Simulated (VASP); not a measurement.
# AgBr: the band gap up a ladder of functionals, part 2 of 6

Wanted: bands and gap of AgBr from one functional after another. LASPH is on for some levels and off for others; the table marks which. The start is a cell from a database of measured crystal structures.

VASP 6.6.1, plane waves and PAW; the level of theory is named at each step.

So far, least gap on mesh and path (eV): step 2 (bands, level LDA, k 4×4×4) 0.387.

The database entry behind the starting cell differs from later determinations by our own check (about 0.6 % short of the room-temperature cell), so it need not match the best structure at ambient conditions.

## Step 3: Bands with PBE, k 4×4×4

This step: PBE; plane waves and PAW (Ag, Br) (VASP 6.6.1).

PBE, the usual starting point, adds the gradient of the density.

Input file INCAR:

```
SYSTEM = AgBr
PREC = Accurate
ENCUT = 400
EDIFF = 1E-06
NELM = 100
ISMEAR = 0
SIGMA = 0.02
LREAL = .FALSE.
ALGO = Normal
GGA = PE
NBANDS = 21
LORBIT = 11
LWAVE = .FALSE.
LCHARG = .FALSE.
KPAR = 4
```

Input file POSCAR:

```
AgBr
1.0
    0.0000000000      2.8701500000      2.8701500000
    2.8701500000      0.0000000000      2.8701500000
    2.8701500000      2.8701500000      0.0000000000
Ag Br
1 1
Direct
    0.0000000000      0.0000000000      0.0000000000
    0.5000000000      0.5000000000      0.5000000000
```

Input file KPOINTS:

```
Automatic mesh
0
Gamma
4 4 4
0 0 0
```

Input file KPOINTS_OPT:

```
Line mode
16
Line-mode
Reciprocal
  0.00000000   0.00000000   0.00000000 GAMMA
  0.50000000   0.00000000   0.50000000 X

  0.50000000   0.00000000   0.50000000 X
  0.50000000   0.25000000   0.75000000 W

  0.50000000   0.25000000   0.75000000 W
  0.37500000   0.37500000   0.75000000 K

  0.37500000   0.37500000   0.75000000 K
  0.00000000   0.00000000   0.00000000 GAMMA

  0.00000000   0.00000000   0.00000000 GAMMA
  0.50000000   0.50000000   0.50000000 L

  0.50000000   0.50000000   0.50000000 L
  0.62500000   0.25000000   0.62500000 U

  0.62500000   0.25000000   0.62500000 U
  0.50000000   0.25000000   0.75000000 W

  0.50000000   0.25000000   0.75000000 W
  0.50000000   0.50000000   0.50000000 L

  0.50000000   0.50000000   0.50000000 L
  0.37500000   0.37500000   0.75000000 K

  0.62500000   0.25000000   0.62500000 U
  0.50000000   0.00000000   0.50000000 X
```

Potentials, in the order of the species: Ag and Br (PBE family, release 64).

Started as:

```
$ mpirun -np 4 vasp_std
```

Numbers of over 12 decimals in the logs are rounded to 6 here.

Log:

```text
[banner, memory and clock lines left out]
running    4 mpi-ranks, on    1 nodes
 distrk:  each k-point on    1 cores,    4 groups
 distr:  one band on    1 cores,    1 groups

 POSCAR found type information on POSCAR AgBr
 POSCAR found :  2 types and       2 ions
 LDA part: xc-table for (Slater+PW92), standard interpolation
 POSCAR, INCAR and KPOINTS ok, starting setup
 FFT: planning ... GRIDC
 FFT: planning ... GRID_SOFT
 FFT: planning ... GRID
 WAVECAR not read
 entering main loop
       N       E                     dE             d eps       ncg     rms          rms(c)
DAV:   1     0.906165692087E+02    0.90617E+02   -0.70068E+03   344   0.612E+02
DAV:   2    -0.170838632506E+01   -0.92325E+02   -0.85714E+02   391   0.166E+02
DAV:   3    -0.506135341605E+01   -0.33530E+01   -0.33356E+01   391   0.323E+01
DAV:   4    -0.507888105162E+01   -0.17528E-01   -0.17526E-01   371   0.259E+00
DAV:   5    -0.507905818776E+01   -0.17714E-03   -0.17714E-03   401   0.255E-01    0.586E+00
DAV:   6    -0.496345742525E+01    0.11560E+00   -0.94496E-02   371   0.445E+00    0.388E+00
DAV:   7    -0.495776740798E+01    0.56900E-02   -0.42590E-02   366   0.111E+00    0.157E+00
DAV:   8    -0.495795336862E+01   -0.18596E-03   -0.41851E-03   371   0.473E-01    0.204E-01
DAV:   9    -0.495796235012E+01   -0.89815E-05   -0.37106E-04   371   0.163E-01    0.290E-02
DAV:  10    -0.495798344390E+01   -0.21094E-04   -0.21519E-05   404   0.522E-02    0.188E-02
DAV:  11    -0.495799270460E+01   -0.92607E-05   -0.13256E-05   361   0.228E-02    0.641E-03
DAV:  12    -0.495799275277E+01   -0.48165E-07   -0.74220E-07   328   0.870E-03
   1 F= -.49579928E+01 E0= -.49579928E+01  d E =-.278402E-31
 Start KPOINTS_OPT (optional k-point list driver)
k-point batch [1-8\160]
       N       E                     dE             ncg
DAV:   1     0.704045260970E+03   -0.62152E+02      336
DAV:   2    -0.163188533797E+02   -0.72036E+03      386
DAV:   3    -0.451872490611E+02   -0.28868E+02      371
DAV:   4    -0.453328079518E+02   -0.14556E+00      406
DAV:   5    -0.453344143635E+02   -0.16064E-02      396
DAV:   6    -0.453344424931E+02   -0.28130E-04      396
DAV:   7    -0.453344430164E+02   -0.52323E-06      321
[...]
k-point batch [153-160\160]
       N       E                     dE             ncg
DAV:   1     0.655741201140E+03   -0.38266E+04      352
DAV:   2    -0.491846303667E+02   -0.70493E+03      386
DAV:   3    -0.746400431503E+02   -0.25455E+02      397
DAV:   4    -0.747813691735E+02   -0.14133E+00      406
DAV:   5    -0.747829853900E+02   -0.16162E-02      428
DAV:   6    -0.747830142638E+02   -0.28874E-04      427
DAV:   7    -0.747830148022E+02   -0.53840E-06      370
```

Run time: 20 s. Hardware: 4 MPI ranks of AMD EPYC 7R43, shared host; peak memory 0.52 GiB; 77 s of CPU time.

OUTCAR, selected parts (step 3):

```text
The static configuration has the point symmetry O_h .

 Found      8 irreducible k-points:

   NELECT =      18.0000    total number of electrons

 E-fermi :   3.7972

 k-point     1 :       0.0000    0.0000    0.0000
  band No.  band energies     occupation
    ...
      5       0.8269      2.00000
      6       0.8269      2.00000
      7       1.7051      2.00000
      8       1.7051      2.00000
      9       1.7051      2.00000
     10       4.2986      0.00000
     11      13.5406      0.00000
     12      13.5406      0.00000
     13      13.5406      0.00000
     14      14.7723      0.00000
    ...

 k-point     2 :       0.2500    0.0000    0.0000
  band No.  band energies     occupation
    ...
      5       0.9739      2.00000
      6       0.9739      2.00000
      7       1.3126      2.00000
      8       2.8654      2.00000
      9       2.8654      2.00000
     10       6.5073      0.00000
     11      10.7829      0.00000
     12      11.8558      0.00000
     13      11.8558      0.00000
     14      14.7777      0.00000
    ...

  Total        0.6985929      0.6985929      0.6985929     -0.0000000      0.0000000     -0.0000000
  in kB       23.6696012     23.6696012     23.6696012     -0.0000000      0.0000000     -0.0000000
  external PRESSURE =      23.6696012 kB  Pullay stress =       0.0000000 kB

 POSITION                                       TOTAL-FORCE (eV/Angst)
 -----------------------------------------------------------------------------------
      0.00000      0.00000      0.00000        -0.000000     -0.000000     -0.000000
      2.87015      2.87015      2.87015         0.000000      0.000000      0.000000
 -----------------------------------------------------------------------------------
    total drift:                                0.000000      0.000000      0.000000

  FREE ENERGIE OF THE ION-ELECTRON SYSTEM (eV)
  ---------------------------------------------------
  free  energy   TOTEN  =        -4.9579927528 eV

  energy  without entropy=       -4.9579927528  energy(sigma->0) =       -4.95799275

 total charge
# of ion       s       p       d       tot
------------------------------------------
    1        0.224   0.152   9.355   9.731
    2        1.614   3.205   0.027   4.846
--------------------------------------------------
tot          1.839   3.357   9.382  14.577

[... 8 parts as in an earlier step ...]

[... 5 further parts left out ...]
```

At this level the cell is under a pressure of 2.4 GPa, so at these settings it is away from equilibrium.

Numbers from this step:

| Item | Value |
| --- | --- |
| free energy (TOTEN) | -4.958 eV |
| Fermi energy | 3.797 eV |
| pressure | 2.367 GPa |
| least gap on mesh and path | 0.6640 eV |
| least direct gap on mesh and path | 2.594 eV |

Electronic bands along the path, in eV, zero at the valence-band top; v1 is the highest filled band, c1 the lowest empty one:

| point | v4 | v3 | v2 | v1 | c1 | c2 | c3 | c4 |
| --- | --- | --- | --- | --- | --- | --- | --- | --- |
| Γ | -2.81 | -1.93 | -1.93 | -1.93 | 0.66 | 9.91 | 9.91 | 9.91 |
| 0.47 of the way | -2.74 | -1.85 | -1.85 | -1.65 | 3.24 | 6.74 | 7.92 | 9.42 |
| X | -2.65 | -2.40 | -2.40 | -2.29 | 1.59 | 7.05 | 9.06 | 11.04 |
| 0.47 of the way | -2.40 | -2.39 | -2.35 | -1.82 | 2.34 | 7.13 | 8.63 | 9.29 |
| W | -2.38 | -2.30 | -2.30 | -1.54 | 3.78 | 7.13 | 7.67 | 7.67 |
| 0.47 of the way | -2.43 | -2.25 | -2.13 | -1.41 | 3.40 | 6.94 | 8.03 | 8.14 |
| K | -2.45 | -2.23 | -2.03 | -1.21 | 2.96 | 6.83 | 8.23 | 9.17 |
| 0.47 of the way | -2.55 | -2.05 | -1.80 | -0.15 | 4.03 | 6.20 | 7.41 | 7.68 |
| Γ | -2.81 | -1.93 | -1.93 | -1.93 | 0.66 | 9.91 | 9.91 | 9.91 |
| 0.47 of the way | -2.68 | -2.33 | -0.86 | -0.86 | 2.71 | 7.30 | 8.40 | 8.40 |
| L | -2.50 | -2.16 | 0.00 | 0.00 | 3.73 | 6.59 | 6.75 | 6.75 |
| 0.47 of the way | -2.49 | -2.19 | -0.92 | -0.37 | 4.41 | 5.23 | 7.50 | 7.92 |
| U | -2.45 | -2.23 | -2.03 | -1.21 | 2.96 | 6.83 | 8.23 | 9.17 |
| 0.53 of the way | -2.43 | -2.25 | -2.13 | -1.41 | 3.40 | 6.94 | 8.03 | 8.14 |
| W | -2.38 | -2.30 | -2.30 | -1.54 | 3.78 | 7.13 | 7.67 | 7.67 |
| 0.47 of the way | -2.49 | -2.22 | -1.31 | -0.69 | 4.39 | 5.38 | 7.91 | 7.92 |
| L | -2.50 | -2.16 | 0.00 | 0.00 | 3.73 | 6.59 | 6.75 | 6.75 |
| 0.47 of the way | -2.49 | -2.19 | -0.92 | -0.37 | 4.41 | 5.23 | 7.50 | 7.92 |
| K | -2.45 | -2.23 | -2.03 | -1.21 | 2.96 | 6.83 | 8.23 | 9.17 |
| jump to U | -2.45 | -2.23 | -2.03 | -1.21 | 2.96 | 6.83 | 8.23 | 9.17 |
| 0.53 of the way | -2.41 | -2.36 | -2.15 | -2.05 | 1.96 | 7.06 | 8.84 | 10.47 |
| X | -2.65 | -2.40 | -2.40 | -2.29 | 1.59 | 7.05 | 9.06 | 11.04 |

Of the projections kept (Ag, Br), the largest for each band there; the rest of the weight can lie on other orbitals:

| point | v4 | v3 | v2 | v1 | c1 | c2 | c3 | c4 |
| --- | --- | --- | --- | --- | --- | --- | --- | --- |
| Γ | Ag 0.99 | Br 0.97 | Br 0.97 | Br 0.97 | Ag 0.68 | Br 0.58 | Br 0.58 | Br 0.58 |
| X | Ag 0.99 | Ag 1.00 | Ag 1.00 | Ag 0.97 | Ag 0.87 | Ag 0.62 | Br 0.73 | Ag 0.63 |
| W | Ag 0.98 | Ag 0.86 | Ag 0.86 | Ag 0.80 | Ag 0.63 | Ag 0.73 | Br 0.68 | Br 0.68 |
| K | Ag 1.00 | Ag 0.93 | Ag 0.88 | Ag 0.62 | Ag 0.75 | Br 0.56 | Br 0.73 | Ag 0.60 |
| Γ | Ag 0.99 | Br 0.97 | Br 0.97 | Br 0.97 | Ag 0.68 | Br 0.58 | Br 0.58 | Br 0.58 |
| L | Ag 1.00 | Ag 0.93 | Ag 0.52 | Ag 0.52 | Ag 0.59 | Ag 0.55 | Ag 0.68 | Ag 0.68 |

The gap is 0.66 eV, indirect, from L to Γ. Against LDA that is +0.28 eV; the cost is about the same.

## Step 4: Bands with TB-mBJ, k 4×4×4

This step: TB-mBJ; plane waves and PAW (Ag, Br) (VASP 6.6.1).

TB-mBJ is a local potential fitted to gaps: it costs far less than a hybrid but gives no energy.

INCAR, as its differences from that of step 3:

```diff
@@ -4,3 +4,3 @@
 EDIFF = 1E-06
-NELM = 100
+NELM = 150
 ISMEAR = 0
@@ -9,3 +9,4 @@
 ALGO = Normal
-GGA = PE
+METAGGA = MBJ
+LASPH = .TRUE.
 NBANDS = 21
```

POSCAR is that of step 3.

KPOINTS is that of step 3.

KPOINTS_OPT is that of step 3.

Started as:

```
$ mpirun -np 4 vasp_std
```

Log:

```text
[banner, memory and clock lines left out]
running    4 mpi-ranks, on    1 nodes
[...]
[... a notice as in an earlier step ...]

 LDA part: xc-table for (None), standard interpolation
 POSCAR, INCAR and KPOINTS ok, starting setup
[...]
entering main loop
       N       E                     dE             d eps       ncg     rms          rms(c)
DAV:   1     0.481036675371E+03    0.48104E+03   -0.68980E+03   344   0.610E+02
DAV:   2     0.390577114561E+03   -0.90460E+02   -0.83412E+02   391   0.164E+02
DAV:   3     0.387287402791E+03   -0.32897E+01   -0.32710E+01   401   0.318E+01
DAV:   4     0.387268828503E+03   -0.18574E-01   -0.18571E-01   371   0.261E+00
[...]
DAV:   8     0.387095270239E+03    0.30410E+00   -0.13889E-01   371   0.357E+00    0.122E+01
DAV:   9     0.387954728634E+03    0.85946E+00   -0.66043E-01   351   0.563E+00    0.137E+01
DAV:  10     0.387702688111E+03   -0.25204E+00   -0.18549E-01   346   0.249E+00    0.135E+01
[... 130 further cycles ...]
DAV: 141     0.550800125985E+03    0.10589E+03   -0.85313E+02   416   0.154E+02    0.101E+02
DAV: 142     0.474415638269E+03   -0.76384E+02   -0.80063E+02   482   0.750E+01    0.317E+02
DAV: 143     0.578298526967E+03    0.10388E+03   -0.18877E+03   521   0.115E+03    0.308E+01
DAV: 144     0.480892232836E+03   -0.97406E+02   -0.66680E+02   441   0.817E+01    0.419E+02
[...]
DAV: 148     0.499750112754E+03   -0.44510E+02   -0.27124E+02   346   0.958E+01    0.794E+01
DAV: 149     0.512121868024E+03    0.12372E+02   -0.21990E+02   341   0.971E+01    0.213E+01
DAV: 150     0.523970033063E+03    0.11848E+02   -0.22220E+02   371   0.156E+02
|                                                                             |
|           W    W    AA    RRRRR   N    N  II  N    N   GGGG   !!!           |
|           W    W   A  A   R    R  NN   N  II  NN   N  G    G  !!!           |
|           W    W  A    A  R    R  N N  N  II  N N  N  G       !!!           |
|           W WW W  AAAAAA  RRRRR   N  N N  II  N  N N  G  GGG   !            |
|           WW  WW  A    A  R   R   N   NN  II  N   NN  G    G                |
|           W    W  A    A  R    R  N    N  II  N    N   GGGG   !!!           |
|                                                                             |
|     The electronic self-consistency was not achieved in the given           |
|     number of steps (NELM). The forces and other quantities evaluated       |
|     might not be reliable so examine the results carefully. If you find     |
|     spurious results, we suggest increasing NELM, if you were close to      |
|     convergence or switching to a different ALGO or adjusting the           |
|     density mixing parameters otherwise.                                    |
|                                                                             |

   1 F= 0.52397003E+03 E0= 0.52397003E+03  d E =-.125507E-14
 Start KPOINTS_OPT (optional k-point list driver)
k-point batch [1-8\160]
       N       E                     dE             ncg
DAV:   1     0.158911260952E+04    0.82292E+03      336
DAV:   2     0.919461061503E+03   -0.66965E+03      448
DAV:   3     0.876350597546E+03   -0.43110E+02      419
DAV:   4     0.875410047767E+03   -0.94055E+00      443
DAV:   5     0.875376777687E+03   -0.33270E-01      459
DAV:   6     0.875374815970E+03   -0.19617E-02      491
DAV:   7     0.875374792821E+03   -0.23150E-04      467
DAV:   8     0.875374792672E+03   -0.14884E-06      283
[...]
k-point batch [153-160\160]
       N       E                     dE             ncg
DAV:   1     0.148588877951E+04   -0.29965E+04      336
DAV:   2     0.844058126628E+03   -0.64183E+03      463
DAV:   3     0.813417751316E+03   -0.30640E+02      472
DAV:   4     0.812856298187E+03   -0.56145E+00      427
DAV:   5     0.812835378219E+03   -0.20920E-01      521
DAV:   6     0.812834165206E+03   -0.12130E-02      483
DAV:   7     0.812834151167E+03   -0.14039E-04      521
DAV:   8     0.812834150622E+03   -0.54550E-06      382
```

Elapsed: 1.9 min, on 4 MPI ranks; peak memory 0.55 GiB.

Parts of OUTCAR (step 4):

```text
 k-point     1 :       0.0000    0.0000    0.0000
  band No.  band energies     occupation
    ...
      6       8.6113      2.00000
      7       8.8843      2.00000
      8       9.2604      2.00000
      9       9.2632      2.00000
     10       9.4368      2.00000
     11      14.3565      0.00000
     12      14.4983      0.00000
     13      14.5055      0.00000
     14      14.5099      0.00000
     15      19.6545      0.00000
    ...

  Total     -169.3837353   -169.3837353   -169.3837353      0.0000000      0.0000000      0.0000000
  in kB    -5739.0301866  -5739.0301866  -5739.0301866      0.0000000      0.0000000      0.0000000
  external PRESSURE =   -5739.0301866 kB  Pullay stress =       0.0000000 kB

 POSITION                                       TOTAL-FORCE (eV/Angst)
 -----------------------------------------------------------------------------------
      0.00000      0.00000      0.00000        -0.000000     -0.000000     -0.000000
      2.87015      2.87015      2.87015         0.000000      0.000000      0.000000
 -----------------------------------------------------------------------------------
    total drift:                               -0.000000      0.000000      0.000000

  FREE ENERGIE OF THE ION-ELECTRON SYSTEM (eV)
  ---------------------------------------------------
  free  energy   TOTEN  =       523.9700330630 eV

  energy  without entropy=      523.9700330630  energy(sigma->0) =      523.97003306

[... 8 parts as in an earlier step ...]

[... 11 further parts left out ...]
[key lines of the parts left out:]
E-fermi :  11.1003
```

EDIFF was not reached within NELM cycles, so the run counts as unconverged.

## Step 5: Starting orbitals for the hybrid with PBE, k 4×4×4

This step: PBE; plane waves and PAW (Ag, Br) (VASP 6.6.1).

A hybrid converges badly from random orbitals, so a cheap semilocal run writes a WAVECAR on the same mesh first.

Input file INCAR:

```
SYSTEM = AgBr
PREC = Accurate
ENCUT = 400
EDIFF = 1E-05
NELM = 100
ISMEAR = 0
SIGMA = 0.02
LREAL = .FALSE.
ALGO = Normal
GGA = PE
NBANDS = 15
LORBIT = 11
LWAVE = .TRUE.
LCHARG = .FALSE.
KPAR = 4
```

POSCAR is that of step 4.

KPOINTS is that of step 4.

Started as:

```
$ mpirun -np 4 vasp_std
```

Log:

```text
[... set-up lines as in an earlier step ...]
 entering main loop
       N       E                     dE             d eps       ncg     rms          rms(c)
DAV:   1     0.841650531078E+02    0.84165E+02   -0.74236E+03   248   0.858E+02
DAV:   2    -0.225285152707E+01   -0.86418E+02   -0.81345E+02   282   0.201E+02
DAV:   3    -0.506495369403E+01   -0.28121E+01   -0.28015E+01   296   0.384E+01
DAV:   4    -0.507894582058E+01   -0.13992E-01   -0.13991E-01   310   0.296E+00
DAV:   5    -0.507905936771E+01   -0.11355E-03   -0.11355E-03   303   0.253E-01    0.586E+00
DAV:   6    -0.496278766071E+01    0.11627E+00   -0.19674E-01   268   0.622E+00    0.387E+00
DAV:   7    -0.495784696949E+01    0.49407E-02   -0.61986E-02   275   0.173E+00    0.155E+00
DAV:   8    -0.495793063006E+01   -0.83661E-04   -0.43391E-03   261   0.680E-01    0.262E-01
DAV:   9    -0.495796422248E+01   -0.33592E-04   -0.54973E-04   289   0.254E-01    0.338E-02
DAV:  10    -0.495798603575E+01   -0.21813E-04   -0.37530E-05   310   0.872E-02    0.192E-02
DAV:  11    -0.495799293850E+01   -0.69027E-05   -0.14251E-05   244   0.312E-02
   1 F= -.49579929E+01 E0= -.49579929E+01  d E =-.708176E-25
 writing wavefunctions
```

It took 3.2 s on 4 MPI ranks; peak memory 0.48 GiB.

OUTCAR, selected parts (step 5):

```text
   k-points           NKPTS =      8   k-points in BZ     NKDIM =      8   number of bands    NBANDS=     15

   NELECT =      18.0000    total number of electrons

 E-fermi :   3.7775

 k-point     1 :       0.0000    0.0000    0.0000
  band No.  band energies     occupation
    ...
      5       0.8278      2.00000
      6       0.8278      2.00000
      7       1.7037      2.00000
      8       1.7037      2.00000
      9       1.7037      2.00000
     10       4.2985      0.00000
     11      13.5404      0.00000
     12      13.5404      0.00000
     13      13.5404      0.00000
     14      14.7725      0.00000
    ...

  Total        0.7007666      0.7007666      0.7007666      0.0000000      0.0000000     -0.0000000
  in kB       23.7432521     23.7432521     23.7432521      0.0000000      0.0000000     -0.0000000
  external PRESSURE =      23.7432521 kB  Pullay stress =       0.0000000 kB

 POSITION                                       TOTAL-FORCE (eV/Angst)
 -----------------------------------------------------------------------------------
      0.00000      0.00000      0.00000         0.000000     -0.000000      0.000000
      2.87015      2.87015      2.87015        -0.000000      0.000000     -0.000000
 -----------------------------------------------------------------------------------
    total drift:                                0.000000      0.000000      0.000000

  FREE ENERGIE OF THE ION-ELECTRON SYSTEM (eV)
  ---------------------------------------------------
  free  energy   TOTEN  =        -4.9579929385 eV

  energy  without entropy=       -4.9579929385  energy(sigma->0) =       -4.95799294

[... 7 parts as in an earlier step ...]

[... 9 further parts left out ...]
```

The gap is read on the k-mesh alone, so it is an upper bound where the band edges lie off the mesh.

A gap read on the k-mesh alone can miss the band edges.

Numbers from this step:

```
SCF cycles                     : 11
bands                          : 15
Fermi energy                   : 3.777 eV
pressure                       : 2.374 GPa
gap on the k-mesh              : 0.6643 eV
least direct gap on the k-mesh : 2.595 eV
```

[end of part 2 of 6]

[Lines on the potential files, build, host, timing and source positions are cut from VASP's logs without a mark.]

[Logs are printed without paths, hosts, clocks, repeated set-up lines and the standing remarks that a program may print on its own settings, such as how far it seeks lower states.]

[Hosts, paths, dates, database ids (printed as entryN), source tags and the programs' standing remarks are cut or masked in the printed files.]

[A measured line is paired with the nearest computed mode of its activity, which favours agreement.]

[In band tables of VASP the shares of atoms and orbitals are scaled to a sum of 1 inside the atoms' spheres.]
